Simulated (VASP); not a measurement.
# CuPt: convergence with the SCF solver and PAW data sets, part 2 of 2

How sensitive are energy and pressure of CuPt to the SCF solver and PAW data sets? The series runs use PBEsol. The start is a computed cell from the Materials Project.

VASP 6.6.1, plane waves and PAW; the level of theory is named at each step.

Still holding for the runs below: This run has no spin polarisation. Its electron count is odd, so without a moment it is a metal by construction.

So far. Step 5 (SCF solver: ALGO = All): Against the first of the series the energy stays within 0.01 meV an atom; the pressure moves by +0.32 GPa, after 20 cycles in 2.5 min. Step 6 (SCF solver: ALGO = Damped): Against the first of the series the energy stays within 0.01 meV an atom; the pressure moves by +0.31 GPa, after 32 cycles in 2.3 min.

### Step 7. SCF solver: AMIX = 0.1, BMIX = 0.01

Level of this step: PBEsol; plane waves and PAW (Cu, Pt) (VASP).

Contents of INCAR:

```
SYSTEM = CuPt
PREC = Accurate
ENCUT = 400
EDIFF = 1E-06
NELM = 100
ISMEAR = -1
SIGMA = 0.05
LREAL = .FALSE.
ALGO = Normal
GGA = PS
NBANDS = 16
LORBIT = 11
LWAVE = .FALSE.
LCHARG = .FALSE.
KPAR = 2
ISIF = 2
AMIX = 0.1
BMIX = 0.01
```

Contents of POSCAR:

```
CuPt
1.0
    1.3622969706      0.7865225227      4.2444549900
   -1.3622969706      0.7865225227      4.2444549900
    0.0000000000     -1.5730450453      4.2444549900
Cu Pt
1 1
Direct
    0.0000000000      0.0000000000      0.0000000000
    0.5000000000      0.5000000000      0.5000000000
```

Contents of KPOINTS:

```
Automatic mesh
0
Gamma
11 11 11
0 0 0
```

PAW data sets: Cu and Pt (PBE family, release 64).

Launch:

```console
> mpirun -np 2 vasp_std
```

Log:

```text
[... set-up lines as in an earlier step ...]
 entering main loop
       N       E                     dE             d eps       ncg     rms          rms(c)
[... 5 cycles as in an earlier step ...]
DAV:   6    -0.121392583521E+02    0.90751E+00   -0.15877E+00  5160   0.393E+01    0.107E+01
DAV:   7    -0.118030869797E+02    0.33617E+00   -0.34591E-01  6824   0.956E+00    0.809E+00
DAV:   8    -0.116304313294E+02    0.17266E+00   -0.69965E-01  6112   0.131E+01    0.450E+00
DAV:   9    -0.116047085439E+02    0.25723E-01   -0.10053E-01  6088   0.573E+00    0.101E+00
[...]
DAV:  14    -0.115869341275E+02   -0.32530E-05   -0.14079E-04  6984   0.418E-01    0.359E-02
DAV:  15    -0.115869151892E+02    0.18938E-04   -0.65405E-05  6264   0.291E-01    0.432E-03
DAV:  16    -0.115869152222E+02   -0.33015E-07   -0.30667E-06  3960   0.327E-02
   1 F= -.11586915E+02 E0= -.11582314E+02  d E =-.920175E-02
```

It took 2.4 min on 2 MPI ranks of AMD EPYC 7R43, shared host; peak memory 0.34 GiB.

From OUTCAR (step 7):

```text
  Total       -0.7444712     -0.7444712     -0.6317042      0.0000000     -0.0000000      0.0000000
  in kB      -43.7121705    -43.7121705    -37.0909698      0.0000000     -0.0000000      0.0000000
  external PRESSURE =     -41.5051036 kB  Pullay stress =       0.0000000 kB

 POSITION                                       TOTAL-FORCE (eV/Angst)
 -----------------------------------------------------------------------------------
      0.00000      0.00000      0.00000         0.000000     -0.000000      0.000000
      0.00000      0.00000      6.36668         0.000000      0.000000     -0.000000
 -----------------------------------------------------------------------------------
    total drift:                                0.000000      0.000000      0.000000

  FREE ENERGIE OF THE ION-ELECTRON SYSTEM (eV)
  ---------------------------------------------------
  free  energy   TOTEN  =       -11.5869152222 eV

  energy  without entropy=      -11.5777134711  energy(sigma->0) =      -11.58231435

[... 2 parts as in an earlier step ...]

[... 1 further part left out ...]
[key lines of the parts left out:]
E-fermi :   8.9900
```

Against the first of the series the energy stays within 0.01 meV an atom; the pressure moves by +0.31 GPa, after 16 cycles in 2.4 min.

### Step 8. SCF solver: AMIX = 0.8

INCAR, as its differences from that of step 7:

```diff
@@ -16,3 +16,2 @@
 ISIF = 2
-AMIX = 0.1
-BMIX = 0.01
+AMIX = 0.8
```

POSCAR is that of step 7.

KPOINTS is that of step 7.

Launch:

```console
> mpirun -np 2 vasp_std
```

Log:

```text
[... set-up lines as in an earlier step ...]
 entering main loop
       N       E                     dE             d eps       ncg     rms          rms(c)
[... 5 cycles as in an earlier step ...]
DAV:   6    -0.178126029994E+02   -0.47658E+01   -0.49279E+01  4752   0.256E+02    0.150E+01
DAV:   7    -0.118636082568E+02    0.59490E+01   -0.19608E+01  5856   0.130E+02    0.715E+00
DAV:   8    -0.116061465230E+02    0.25746E+00   -0.22381E+00  6544   0.271E+01    0.210E+00
DAV:   9    -0.116279368018E+02   -0.21790E-01   -0.40349E-01  6312   0.258E+01    0.185E+00
[...]
DAV:  13    -0.115869314210E+02   -0.65986E-05   -0.17214E-05  7072   0.952E-02    0.327E-02
DAV:  14    -0.115869154919E+02    0.15929E-04   -0.58698E-05  5856   0.321E-01    0.248E-03
DAV:  15    -0.115869154410E+02    0.50876E-07   -0.16291E-06  3408   0.377E-02
   1 F= -.11586915E+02 E0= -.11582317E+02  d E =-.919779E-02
```

It took 2.2 min on 2 MPI ranks; peak memory 0.34 GiB; 4.4 min of CPU time.

From OUTCAR (step 8):

```text
  Total       -0.7536442     -0.7536442     -0.6366106     -0.0000000     -0.0000000     -0.0000000
  in kB      -44.2507692    -44.2507692    -37.3790538     -0.0000000     -0.0000000     -0.0000000
  external PRESSURE =     -41.9601974 kB  Pullay stress =       0.0000000 kB

  FREE ENERGIE OF THE ION-ELECTRON SYSTEM (eV)
  ---------------------------------------------------
  free  energy   TOTEN  =       -11.5869154410 eV

  energy  without entropy=      -11.5777176559  energy(sigma->0) =      -11.58231655

[... 3 parts as in an earlier step ...]

[... 1 further part left out ...]
[key lines of the parts left out:]
E-fermi :   8.9899
```

Against the first of the series the energy stays within 0.01 meV an atom; the pressure moves by +0.26 GPa, after 15 cycles in 2.2 min.

### Step 9. SCF solver: IMIX = 1, AMIX = 0.2

INCAR, as its differences from that of step 8:

```diff
@@ -16,2 +16,3 @@
 ISIF = 2
-AMIX = 0.8
+IMIX = 1
+AMIX = 0.2
```

POSCAR is that of step 8.

KPOINTS is that of step 8.

Launch:

```console
> mpirun -np 2 vasp_std
```

Log:

```text
[... set-up lines as in an earlier step ...]
 entering main loop
       N       E                     dE             d eps       ncg     rms          rms(c)
[... 5 cycles as in an earlier step ...]
DAV:   6    -0.119858997801E+02    0.10609E+01   -0.48575E+00  4768   0.705E+01    0.833E+00
DAV:   7    -0.116985206501E+02    0.28738E+00   -0.93994E-01  7112   0.312E+01    0.657E+00
DAV:   8    -0.116401125467E+02    0.58408E-01   -0.10466E-01  6584   0.930E+00    0.482E+00
DAV:   9    -0.116172662709E+02    0.22846E-01   -0.15475E-02  7240   0.200E+00    0.390E+00
[...]
DAV:  28    -0.115869177593E+02    0.20978E-05   -0.10624E-07  2472   0.396E-03    0.546E-02
DAV:  29    -0.115869165353E+02    0.12239E-05   -0.85249E-08  2456   0.325E-03    0.436E-02
DAV:  30    -0.115869158437E+02    0.69161E-06   -0.40801E-08  2424   0.248E-03
   1 F= -.11586916E+02 E0= -.11582315E+02  d E =-.920120E-02
```

Elapsed: 3.9 min, on 2 MPI ranks; peak memory 0.33 GiB; 7.6 min of CPU time.

OUTCAR, selected parts (step 9):

```text
  Total       -0.6941803     -0.6941803     -0.5778094     -0.0000000     -0.0000000     -0.0000000
  in kB      -40.7593012    -40.7593012    -33.9265011     -0.0000000     -0.0000000     -0.0000000
  external PRESSURE =     -38.4817011 kB  Pullay stress =       0.0000000 kB

 POSITION                                       TOTAL-FORCE (eV/Angst)
 -----------------------------------------------------------------------------------
      0.00000      0.00000      0.00000         0.000000      0.000000     -0.000000
      0.00000      0.00000      6.36668         0.000000     -0.000000      0.000000
 -----------------------------------------------------------------------------------
    total drift:                                0.000000      0.000000      0.000000

  FREE ENERGIE OF THE ION-ELECTRON SYSTEM (eV)
  ---------------------------------------------------
  free  energy   TOTEN  =       -11.5869158437 eV

  energy  without entropy=      -11.5777146480  energy(sigma->0) =      -11.58231525

[... 2 parts as in an earlier step ...]

[... 1 further part left out ...]
[key lines of the parts left out:]
E-fermi :   8.9900
```

Against the first of the series the energy stays within 0.01 meV an atom; the pressure moves by +0.61 GPa, after 30 cycles in 3.9 min.

### Step 10. The SCF solver series as a table

This step: convergence of PBEsol results with the solver; plane waves and PAW (VASP 6.6.1).

Derived from the runs above.

Differences are taken from the run with ALGO = Normal. Results of the series, by row:

```tsv
setting	status	energy less the reference (meV/atom)	pressure (GPa)	SCF cycles	wall time (s)
ALGO = Normal	converged	0	-4.457	13	137.1
ALGO = Fast	converged	7.40e-4	-4.454	16	176.1
ALGO = VeryFast	converged	0.00105	-3.9	23	196.1
ALGO = All	converged	0.001255	-4.138	20	152.1
ALGO = Damped	converged	0.00121	-4.144	32	138.1
AMIX = 0.1, BMIX = 0.01	converged	0.00206	-4.151	16	146.1
AMIX = 0.8	converged	9.60e-4	-4.196	15	133.1
IMIX = 1, AMIX = 0.2	converged	0.00161	-3.848	30	231.1
```

### Step 11. PAW data sets: minimal 64: Cu Pt

This step: PBEsol; plane waves and PAW (Cu, Pt) (VASP 6.6.1).

Data sets differ in which electrons are valence and how hard the partial waves are.

INCAR, as its differences from that of step 9:

```diff
@@ -16,3 +16 @@
 ISIF = 2
-IMIX = 1
-AMIX = 0.2
```

POSCAR is that of step 9.

KPOINTS is that of step 9.

Launch:

```console
> mpirun -np 2 vasp_std
```

Log:

```text
[... set-up lines as in an earlier step ...]
 entering main loop
       N       E                     dE             d eps       ncg     rms          rms(c)
[... 13 cycles as in an earlier step ...]
   1 F= -.11586916E+02 E0= -.11582318E+02  d E =-.919439E-02
```

Wall time 1.8 min (2 MPI ranks); peak memory 0.34 GiB.

From OUTCAR (step 11):

```text
   NELECT =      21.0000    total number of electrons

 E-fermi :   8.9902

[... 20 parts as in an earlier step ...]

[... 2 further parts left out ...]
```

Numbers from this step:

```
SCF cycles   : 13
Fermi energy : 8.990 eV
pressure     : -4.457 GPa
```

The series starts at -5.7912 eV an atom and -4.46 GPa, after 13 cycles in 1.8 min.

### Step 12. PAW data sets: recommended 54: Cu Pt

INCAR is that of step 11.

POSCAR is that of step 11.

KPOINTS is that of step 11.

Potentials, in the order of the species: Cu and Pt (PBE family, release 54).

Launch:

```console
> mpirun -np 2 vasp_std
```

Log:

```text
[... set-up lines as in an earlier step ...]
 entering main loop
       N       E                     dE             d eps       ncg     rms          rms(c)
[... 13 cycles as in an earlier step ...]
   1 F= -.11586916E+02 E0= -.11582318E+02  d E =-.919439E-02
```

The job ended after 99 s (2 MPI ranks; peak memory 0.33 GiB).

OUTCAR, selected parts (step 12):

```text
[... 6 parts as in an earlier step ...]

[... 1 further part left out ...]
[key lines of the parts left out:]
E-fermi :   8.9902
```

With 21 valence electrons the pressure is -4.46 GPa, +0.00 GPa from the first of the series, after 13 cycles in 99 s.

### Step 13. PAW data sets: materialsproject 64: Cu pv Pt

This step: PBEsol; plane waves and PAW (Cu_pv, Pt) (VASP 6.6.1).

INCAR, as its differences from that of step 12:

```diff
@@ -2,3 +2,3 @@
 PREC = Accurate
-ENCUT = 400
+ENCUT = 480
 EDIFF = 1E-06
@@ -10,3 +10,3 @@
 GGA = PS
-NBANDS = 16
+NBANDS = 19
 LORBIT = 11
```

POSCAR is that of step 12.

KPOINTS is that of step 12.

Potentials, in the order of the species: Cu_pv and Pt (PBE family, release 64).

Launch:

```console
> mpirun -np 2 vasp_std
```

Log:

```text
[... set-up lines as in an earlier step ...]
 entering main loop
       N       E                     dE             d eps       ncg     rms          rms(c)
DAV:   1     0.201809154741E+03    0.20181E+03   -0.16655E+04  6460   0.164E+03
DAV:   2    -0.727143212956E+01   -0.20908E+03   -0.20277E+03  5649   0.419E+02
DAV:   3    -0.129808579054E+02   -0.57094E+01   -0.56623E+01  6206   0.821E+01
DAV:   4    -0.130623580170E+02   -0.81500E-01   -0.81473E-01  6052   0.935E+00
[...]
DAV:  12    -0.116026674744E+02    0.10020E-04   -0.26736E-05  7595   0.887E-02    0.135E-02
DAV:  13    -0.116026663873E+02    0.10871E-05   -0.91624E-06  5763   0.505E-02    0.226E-03
DAV:  14    -0.116026664234E+02   -0.36104E-07   -0.55612E-07  3089   0.130E-02
   1 F= -.11602666E+02 E0= -.11598043E+02  d E =-.924640E-02
```

Wall time 2.4 min (2 MPI ranks); peak memory 0.37 GiB; 4.8 min of CPU time.

Parts of OUTCAR (step 13):

```text
  Total       -0.8157720     -0.8157720     -0.7101431      0.0000000     -0.0000000      0.0000000
  in kB      -47.8986475    -47.8986475    -41.6965665      0.0000000     -0.0000000      0.0000000
  external PRESSURE =     -45.8312871 kB  Pullay stress =       0.0000000 kB

 POSITION                                       TOTAL-FORCE (eV/Angst)
 -----------------------------------------------------------------------------------
      0.00000      0.00000      0.00000        -0.000000     -0.000000     -0.000000
      0.00000      0.00000      6.36668         0.000000      0.000000      0.000000
 -----------------------------------------------------------------------------------
    total drift:                               -0.000000     -0.000000     -0.000000

  FREE ENERGIE OF THE ION-ELECTRON SYSTEM (eV)
  ---------------------------------------------------
  free  energy   TOTEN  =       -11.6026664234 eV

  energy  without entropy=      -11.5934200240  energy(sigma->0) =      -11.59804322

[... 3 further parts left out ...]
[key lines of the parts left out:]
E-fermi :   8.6963
```

With 27 valence electrons the pressure is -4.58 GPa, -0.13 GPa from the first of the series, after 14 cycles in 2.4 min.

### Step 14. PAW data sets: semicore 64: Cu pv Pt pv

This step: PBEsol; plane waves and PAW (Cu_pv, Pt_pv) (VASP 6.6.1).

INCAR, as its differences from that of step 13:

```diff
@@ -10,3 +10,3 @@
 GGA = PS
-NBANDS = 19
+NBANDS = 22
 LORBIT = 11
```

POSCAR is that of step 13.

KPOINTS is that of step 13.

Potentials, in the order of the species: Cu_pv and Pt_pv (PBE family, release 64).

Launch:

```console
> mpirun -np 2 vasp_std
```

Log:

```text
[... set-up lines as in an earlier step ...]
 entering main loop
       N       E                     dE             d eps       ncg     rms          rms(c)
DAV:   1     0.371740989532E+03    0.37174E+03   -0.21240E+04  7056   0.185E+03
DAV:   2     0.928676541665E+00   -0.37081E+03   -0.35483E+03  6858   0.559E+02
DAV:   3    -0.128319557223E+02   -0.13761E+02   -0.13218E+02  7372   0.122E+02
DAV:   4    -0.130201319796E+02   -0.18818E+00   -0.18794E+00  7160   0.143E+01
[...]
DAV:  12    -0.115897587322E+02    0.61431E-06   -0.72743E-05  7200   0.116E-01    0.112E-02
DAV:  13    -0.115897577010E+02    0.10312E-05   -0.22213E-06  5968   0.335E-02    0.899E-03
DAV:  14    -0.115897576859E+02    0.15024E-07   -0.81562E-07  3740   0.963E-03
   1 F= -.11589758E+02 E0= -.11585065E+02  d E =-.938606E-02
```

The job ended after 2.8 min (2 MPI ranks; peak memory 0.37 GiB).

Parts of OUTCAR (step 14):

```text
  Total       -0.8483083     -0.8483083     -0.7674967      0.0000000     -0.0000000      0.0000000
  in kB      -49.8090363    -49.8090363    -45.0641295      0.0000000     -0.0000000      0.0000000
  external PRESSURE =     -48.2274007 kB  Pullay stress =       0.0000000 kB

 POSITION                                       TOTAL-FORCE (eV/Angst)
 -----------------------------------------------------------------------------------
      0.00000      0.00000      0.00000        -0.000000      0.000000      0.000000
      0.00000      0.00000      6.36668         0.000000     -0.000000      0.000000
 -----------------------------------------------------------------------------------
    total drift:                               -0.000000     -0.000000     -0.000000

  FREE ENERGIE OF THE ION-ELECTRON SYSTEM (eV)
  ---------------------------------------------------
  free  energy   TOTEN  =       -11.5897576859 eV

  energy  without entropy=      -11.5803716299  energy(sigma->0) =      -11.58506466

[... 1 part as in an earlier step ...]

[... 2 further parts left out ...]
[key lines of the parts left out:]
E-fermi :   9.1352
```

With 33 valence electrons the pressure is -4.82 GPa, -0.37 GPa from the first of the series, after 14 cycles in 2.8 min.

### Step 15. PAW data sets: GW 64: Cu sv GW Pt sv GW

This step: PBEsol; plane waves and PAW (Cu_sv_GW, Pt_sv_GW) (VASP 6.6.1).

INCAR, as its differences from that of step 14:

```diff
@@ -2,3 +2,3 @@
 PREC = Accurate
-ENCUT = 480
+ENCUT = 610
 EDIFF = 1E-06
@@ -10,3 +10,3 @@
 GGA = PS
-NBANDS = 22
+NBANDS = 24
 LORBIT = 11
```

POSCAR is that of step 14.

KPOINTS is that of step 14.

Potentials, in the order of the species: Cu_sv_GW and Pt_sv_GW (PBE family, release 64).

Launch:

```console
> mpirun -np 2 vasp_std
```

Log:

```text
[... set-up lines as in an earlier step ...]
 entering main loop
       N       E                     dE             d eps       ncg     rms          rms(c)
DAV:   1     0.513734234617E+03    0.51373E+03   -0.27263E+04 10832   0.416E+03
DAV:   2     0.994723156030E+01   -0.50379E+03   -0.49246E+03 11160   0.122E+03
DAV:   3    -0.134830515668E+02   -0.23430E+02   -0.23255E+02 10792   0.225E+02
DAV:   4    -0.138807616052E+02   -0.39771E+00   -0.39722E+00  9456   0.251E+01
[...]
DAV:  14    -0.116386547435E+02   -0.14443E-06   -0.13357E-05  9760   0.605E-02    0.366E-02
DAV:  15    -0.116386536994E+02    0.10441E-05   -0.15309E-06  5240   0.888E-02    0.283E-02
DAV:  16    -0.116386535115E+02    0.18787E-06   -0.90632E-07  4944   0.573E-02
   1 F= -.11638654E+02 E0= -.11633954E+02  d E =-.939890E-02
```

Run time: 5.7 min. Hardware: 2 MPI ranks; peak memory 0.58 GiB; 11 min of CPU time.

From OUTCAR (step 15):

```text
  Total       -1.0517541     -1.0517541     -0.9916641      0.0000000     -0.0000000      0.0000000
  in kB      -61.7545044    -61.7545044    -58.2262812      0.0000000     -0.0000000      0.0000000
  external PRESSURE =     -60.5784300 kB  Pullay stress =       0.0000000 kB

 POSITION                                       TOTAL-FORCE (eV/Angst)
 -----------------------------------------------------------------------------------
      0.00000      0.00000      0.00000         0.000000      0.000000      0.000000
      0.00000      0.00000      6.36668        -0.000000     -0.000000     -0.000000
 -----------------------------------------------------------------------------------
    total drift:                                0.000000     -0.000000      0.000000

  FREE ENERGIE OF THE ION-ELECTRON SYSTEM (eV)
  ---------------------------------------------------
  free  energy   TOTEN  =       -11.6386535115 eV

  energy  without entropy=      -11.6292546081  energy(sigma->0) =      -11.63395406

[... 3 further parts left out ...]
[key lines of the parts left out:]
E-fermi :   8.7102
```

With 37 valence electrons the pressure is -6.06 GPa, -1.60 GPa from the first of the series, after 16 cycles in 5.7 min.

### Step 16. The PAW data sets series as a table

This step: convergence of PBEsol results with the datasets; plane waves and PAW (VASP 6.6.1).

This step runs nothing: it gathers the runs above.

Results of the series, by row:

```tsv
setting	status	pressure (GPa)	SCF cycles	wall time (s)
minimal 64: Cu Pt, 400 eV	converged	-4.457	13	109.1
recommended 54: Cu Pt, 400 eV	converged	-4.457	13	99.1
materialsproject 64: Cu_pv Pt, 480 eV	converged	-4.583	14	145.1
semicore 64: Cu_pv Pt_pv, 480 eV	converged	-4.823	14	165.1
gw 64: Cu_sv_GW Pt_sv_GW, 610 eV	converged	-6.058	16	340.1
```

### Step 17. Outcome

* fewest SCF cycles: ALGO = Normal (13)
* most SCF cycles among converged runs: ALGO = Damped (32)
* spread of the pressure over the SCF solver: 0.609 GPa
* spread of the energy over the SCF solver: 0.00206 meV/atom
* spread of the pressure over the PAW data sets: 1.60 GPa

All SCF solvers that converged agree within 0.05 meV an atom. No setting beats the 2.3 min of ALGO = Normal by a fifth or more; the slowest converged run is IMIX = 1, AMIX = 0.2, at 3.9 min. On a shared host such times are rough. Yet the pressure of IMIX = 1, AMIX = 0.2 is +0.61 GPa off: EDIFF tests the energy, which is second order in the error of the density, while the stress is first order. The choice of data set moves the pressure between -6.06 GPa (gw 64: Cu_sv_GW Pt_sv_GW) and -4.46 GPa (minimal 64: Cu Pt); the cutoffs differ too (400, 480 and 610 eV). Data sets differ in their zero of energy, so energies are not compared. Forces vanish by symmetry in this cell, so the series can't test them.

[Lines on the potential files, build, host, timing and source positions are cut from VASP's logs without a mark.]

[Logs are printed without paths, hosts, clocks, repeated set-up lines and the standing remarks that a program may print on its own settings, such as how far it seeks lower states.]

[Hosts, paths, dates, database ids (printed as entryN), source tags and the programs' standing remarks are cut or masked in the printed files.]

[A measured line is paired with the nearest computed mode of its activity, which favours agreement.]

[In band tables of VASP the shares of atoms and orbitals are scaled to a sum of 1 inside the atoms' spheres.]
